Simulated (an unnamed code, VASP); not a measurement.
## Cross-check of CoSi2 between VASP and the unnamed code

One calculation is typed for both programs; each brings its own data sets. How far apart do they land? The cell is taken from a series of runs on this material, whose earlier steps may have relaxed, scaled, displaced or heated it; both programs get it as it stands.

Main program and level: unnamed code; plane waves, with VASP 6.6.1 beside it; PBEsol.

### Step 1. Starting point

It takes space group I4/mmm (No. 139, tetragonal). Conventional cell: a = 3.681 Å, b = 3.681 Å, c = 5.453 Å, α = 90.00°, β = 90.00°, γ = 90.00°. Nearest to Si lie 4 Co at 2.29 Å. Co has 8 Si at 2.29 Å nearest. Farther neighbours are not listed.

### Step 2. The unnamed code: zone-centre phonons, PBEsol

The unnamed code runs on its PAW soft_1 files.

Second derivatives magnify differences that forces hide, and they need a tight electronic threshold.

The input, input.yaml:

```yaml
crystal:
  lattice:
    - [0.0, 2.6031495234, 2.7265930465]
    - [2.6031495234, 0.0, 2.7265930465]
    - [2.6031495234, 2.6031495234, 0.0]
  atoms:
    - { symbol: Si, position: [0.25, 0.25, 0.25] }
    - { symbol: Si, position: [0.75, 0.75, 0.75] }
    - { symbol: Co, position: [0.0, 0.0, 0.0] }
kpoints:
  mp_grid: { grid: [16, 16, 16] }
hamiltonian:
  xc: pbesol
  pseudopotentials: { kind: paw, paw: { folder: soft_1 }, xc_functional: pbe }
scf:
  occupations: { method: methfessel_paxton, width: 0.2 }
output:
  eigenvalues: true
phonons:
  method: dfpt
```

On the command line:

```bash
dft run input.yaml --threads 4 --pin off --max-ram 10240MiB --backend cpu --events-out ev --progress --plain --runs-dir out
```

Numbers of over 12 decimals in the logs are rounded to 6 here.

Log:

```text
zone centre: on kpoints.mp_grid the ground state, and the responses unless they are solved on pairs of k-points, stand on 621 of the mesh's 4096 k-points, reduced under 4 symmetry operations, with k and −k counted as one. Each operation leaves every solved displacement unchanged or reverses it
Engine: dft, x86_64-unknown-linux-gnu
Pseudopotentials: kind: paw
Pseudopotential: Si, paw, valence charge 4, recommended cutoff 420 eV (normal), soft_1/Si.paw
Pseudopotential: Co, paw, valence charge 17, recommended cutoff 420 eV (normal), soft_1/Co.paw
Functional definition: PBEsol
  exchange = pbesol_x
  correlation = pbesol_c
Crystal: 3 atoms, lattice volume = 36.953 Å³
Basis set: ecut = 420 eV, 733 PW (Γ), exchange–correlation on 54×54×54 points (8 copies of the dense FFT grid, shifted against one another)
Bands: 17, of which v1, the nominal top of the filled ones, is band 13 counted from 1 (12 counted from 0)
Symmetry: 16 space group operations
k-points: 621 of 4096 (irreducible under 4 space group operations, time reversal used)
Non-local potential: Si, projectors of the file, l = 0: 2, l = 1: 2, l = 2: 1
Non-local potential: Co, projectors of the file, l = 0: 3, l = 1: 2, l = 2: 3, l = 3: 1
PAW form: soft (Blöchl's): semilocal exchange-correlation on the pseudo side does not see the compensation charge
PAW frozen core: Si, regenerated for the run's functional, and the local potential with it (the file was generated under x = pbe(κ = 0.804, μ = 0.219515), c = pbe(β = 0.066725))
PAW frozen core: Co, regenerated for the run's functional, and the local potential with it (the file was generated under x = pbe(κ = 0.804, μ = 0.219515), c = pbe(β = 0.066725))
PAW one-centre angular grid: Si, 110 points (default); XC on 64 Gauss nodes
PAW one-centre angular grid: Co, 590 points (default); XC on 64 Gauss nodes
Initial density: superposition of atomic densities (chi_scale 0.1, normalization cell, long waves kept (reshape's long-wave potential 0.00 eV rms))
Initial wavefunctions: pseudopotential atomic-orbital guess
Functional: x = pbesol(κ = 0.804, μ = 0.123457), c = pbesol(β = 0.046)
SCF iter   1: F=—  HF=-6338.903799 eV  |F-HF|=—  |Δ(HF+E_count)|=         —  Δρ=1.36e-1  dr2=7.70e0  ethr=3.10e-3  ⟨swp⟩=5.1  Hψ=53851  notcnv=0
preconditioner: auto → Kerker (q_TF=auto, 2.556 Å⁻¹)  [metal: Δε(μ)=0.019 eV  Ē_g=8.993 eV  σ=0.200 eV  W_gap=0.08  n_scr=14 (ndim 8)  ℏωp=25.2 eV  f_vac=0.000  D(μ)=0.87/eV (n_scr^D=8)]
SCF iter   2: F=—  HF=-6338.187311 eV  |F-HF|=—  |Δ(HF+E_count)|=   7.16e-1  S|Δr|=    0.00e0  Δρ=5.91e-2  dr2=1.99e0  ethr=3.10e-3  ⟨swp⟩=2.8  Hψ=22278  notcnv=0  defer=119
SCF iter   3: F=—  HF=-6337.729465 eV  |F-HF|=—  |Δ(HF+E_count)|=   4.58e-1  S|Δr|=    0.00e0  Δρ=2.10e-2  dr2=2.24e-1  ethr=3.10e-3  ⟨swp⟩=2.1  Hψ=18297  notcnv=0  defer=119
SCF iter   4: F=—  HF=-6337.702112 eV  |F-HF|=—  |Δ(HF+E_count)|=   2.74e-2  S|Δr|=    0.00e0  Δρ=9.67e-3  dr2=2.49e-2  ethr=8.97e-4  ⟨swp⟩=1.2  Hψ=15611  notcnv=0  defer=108
SCF iter   5: F=—  HF=-6337.701353 eV  |F-HF|=—  |Δ(HF+E_count)|=   7.59e-4  S|Δr|=    0.00e0  Δρ=3.35e-3  dr2=5.29e-3  ethr=9.96e-5  ⟨swp⟩=1.1  Hψ=10865  notcnv=0  defer=108
SCF iter   6: F=—  HF=-6337.700613 eV  |F-HF|=—  |Δ(HF+E_count)|=   7.40e-4  S|Δr|=    0.00e0  Δρ=8.76e-4  dr2=4.62e-4  ethr=2.12e-5  ⟨swp⟩=1.0  Hψ=10538  notcnv=0  defer=108
SCF iter   7: F=—  HF=-6337.700591 eV  |F-HF|=—  |Δ(HF+E_count)|=   2.25e-5  S|Δr|=    0.00e0  Δρ=1.39e-4  dr2=1.18e-5  ethr=1.85e-6  ⟨swp⟩=2.2  Hψ=15748  notcnv=0  defer=108
SCF iter   8: F=—  HF=-6337.700589 eV  |F-HF|=—  |Δ(HF+E_count)|=   1.97e-6  S|Δr|=    0.00e0  Δρ=1.56e-5  dr2=1.34e-7  ethr=4.71e-8  ⟨swp⟩=2.1  Hψ=13275  notcnv=0  defer=108
SCF iter   9: F=—  HF=-6337.700590 eV  |F-HF|=—  |Δ(HF+E_count)|=   1.34e-6  S|Δr|=    0.00e0  Δρ=3.90e-6  dr2=4.07e-9  ethr=5.36e-10  ⟨swp⟩=2.0  Hψ=15514  notcnv=0  defer=108
SCF iter  10: F=—  HF=-6337.700590 eV  |F-HF|=—  |Δ(HF+E_count)|=  6.31e-10  S|Δr|=    0.00e0  Δρ=4.76e-7  dr2=7.69e-11  ethr=1.63e-11  ⟨swp⟩=2.5  Hψ=16947  notcnv=0  defer=108
SCF iter  11: F=-6337.700590 eV  HF=-6337.700590 eV  |F-HF|=2.73e-12  |Δ(HF+E_count)|=  5.46e-12  S|Δr|=    0.00e0  Δρ=1.30e-7  dr2=5.65e-12  ethr=1.00e-12  ⟨swp⟩=6.7  Hψ=47878  notcnv=0
SCF 1 converged in 11 iterations: F = -6337.700590 eV  dr2 = 5.65e-12
  greatest PAW one-centre occupation: 1.000 electrons in one spin orbital (limit 2), on the Co atom at site 2 (counted from 0), in its partial waves of l = 1
DFPT response loops at Γ: preconditioner auto → Kerker (q_TF=auto, 2.556 Å⁻¹) (partly filled bands, converged f_vac=0.000); β = 1.00, the filter's whole step (`scf.mixing.beta` (0.50) is not read by the response loops under this deck's `scf.mixing.preconditioner`; to damp them name `kerker` or `kerker_dos`, under which they read `scf.mixing.beta`, and type it under 1.00, their step now; both keys bind the ground state too); Broyden in place of MSR1
SCF converged after 11 iterations
Stability not checked: this state was not tested for a lower state beside it, because cold or Methfessel-Paxton smearing, or corrected tetrahedra, fill the levels in a way that the test cannot read (fill_not_monotonic; see scf.lower_state_search)
Free energy (F): -6337.700590 eV
Harris-Foulkes:  -6337.700590 eV  (|F-HF|=2.73e-12)
Internal energy: -6337.701002 eV  (E = F + TS)
E sigma→0 (E₀):  -6337.700693 eV
Entropy (-TS):   0.000412 eV (0.137 meV/atom)
Fermi energy:    13.390119 eV
--- Per-component energies (eV) ---
  E_band       = -272.397285
  E_kinetic    = 386.948480
  E_local      = -3865.615762  (includes V_loc(G=0)·N_el)
  E_nonlocal   = 481.528749
  E_hartree    = 1754.308185
  E_xc         = -209.274986
  E_vxc        = -221.780662  (∫ρ·V_xc dr)
  E_paw        = -2536.779711  (= ΣΔE_a)
  E_vpaw       = -562.094612  (= ΣTr[D̂ρ^β])
  E_aug_tail   = 0.000027  (compensation charges beyond the density's cutoff)
  E_ewald      = -2349.067525
  E_core_change = 0.251541  (= ΣΔE_core)
  E_smearing   = 0.000412  (= −TS)
  E_closure    = 0.000000  (closes the sum)
  Σ components = -6337.700590   (vs F -6337.700590, Δ=0.00e0)
--- Band table (eV; the first three rows and the last of 621) ---
  k-point 0: bands = [... 9 lower, 11.4822, 14.5830, 16.4713, 16.7915, 16.7915, 17.0035, 17.0035, 17.4256]
  k-point 1: bands = [... 9 lower, 11.4621, 14.6091, 15.6814, 16.3317, 16.3652, 17.4614, 17.5059, 18.0891]
  k-point 2: bands = [... 9 lower, 11.4100, 14.1652, 15.3197, 15.7461, 15.8068, 17.5896, 18.0530, 18.4236]
  k-point 620: bands = [... 9 lower, 11.2305, 11.2835, 11.2835, 12.0276, 15.4007, 16.4511, 21.9639, 23.5037]
--- Phonons (Γ-DFPT): 4 representative perturbations + reference, on 621 of 4096 k-points (Σ response iterations 12) ---
  k mesh reduced under 4 symmetry operations, with k and −k counted as one. Each operation leaves every solved displacement unchanged or reverses it
  ASR residual: 4.668e-5 → 0.000e0 eV/Å²; symmetrization residual: 7.608e-7 eV/Å²
  ASR residual per site (eV/Å²): 2.67e-5 2.67e-5 4.67e-5
  Γ frequencies (cm⁻¹): 0.00 0.00 0.00 320.35 351.71 352.74 352.74 369.13 369.13
  non-analytic LO–TO correction: not included (Born effective charges unavailable; polar crystals: no LO–TO splitting at Γ)
```

Wall time 2.5 min (4 threads of Intel Xeon at 2.50GHz (Skylake/Cascade Lake), shared host); peak memory 1.4 GiB.

(Continued in part 2 of 2.)

[Lines on the potential files, build, host, timing and source positions are cut from VASP's logs without a mark.]

[Logs are printed without paths, hosts, clocks, repeated set-up lines and the standing remarks that a program may print on its own settings, such as how far it seeks lower states.]

[Hosts, paths, dates, database ids (printed as entryN), source tags and the programs' standing remarks are cut or masked in the printed files.]

[VASP runs that did not converge can be left out without a line of their own.]
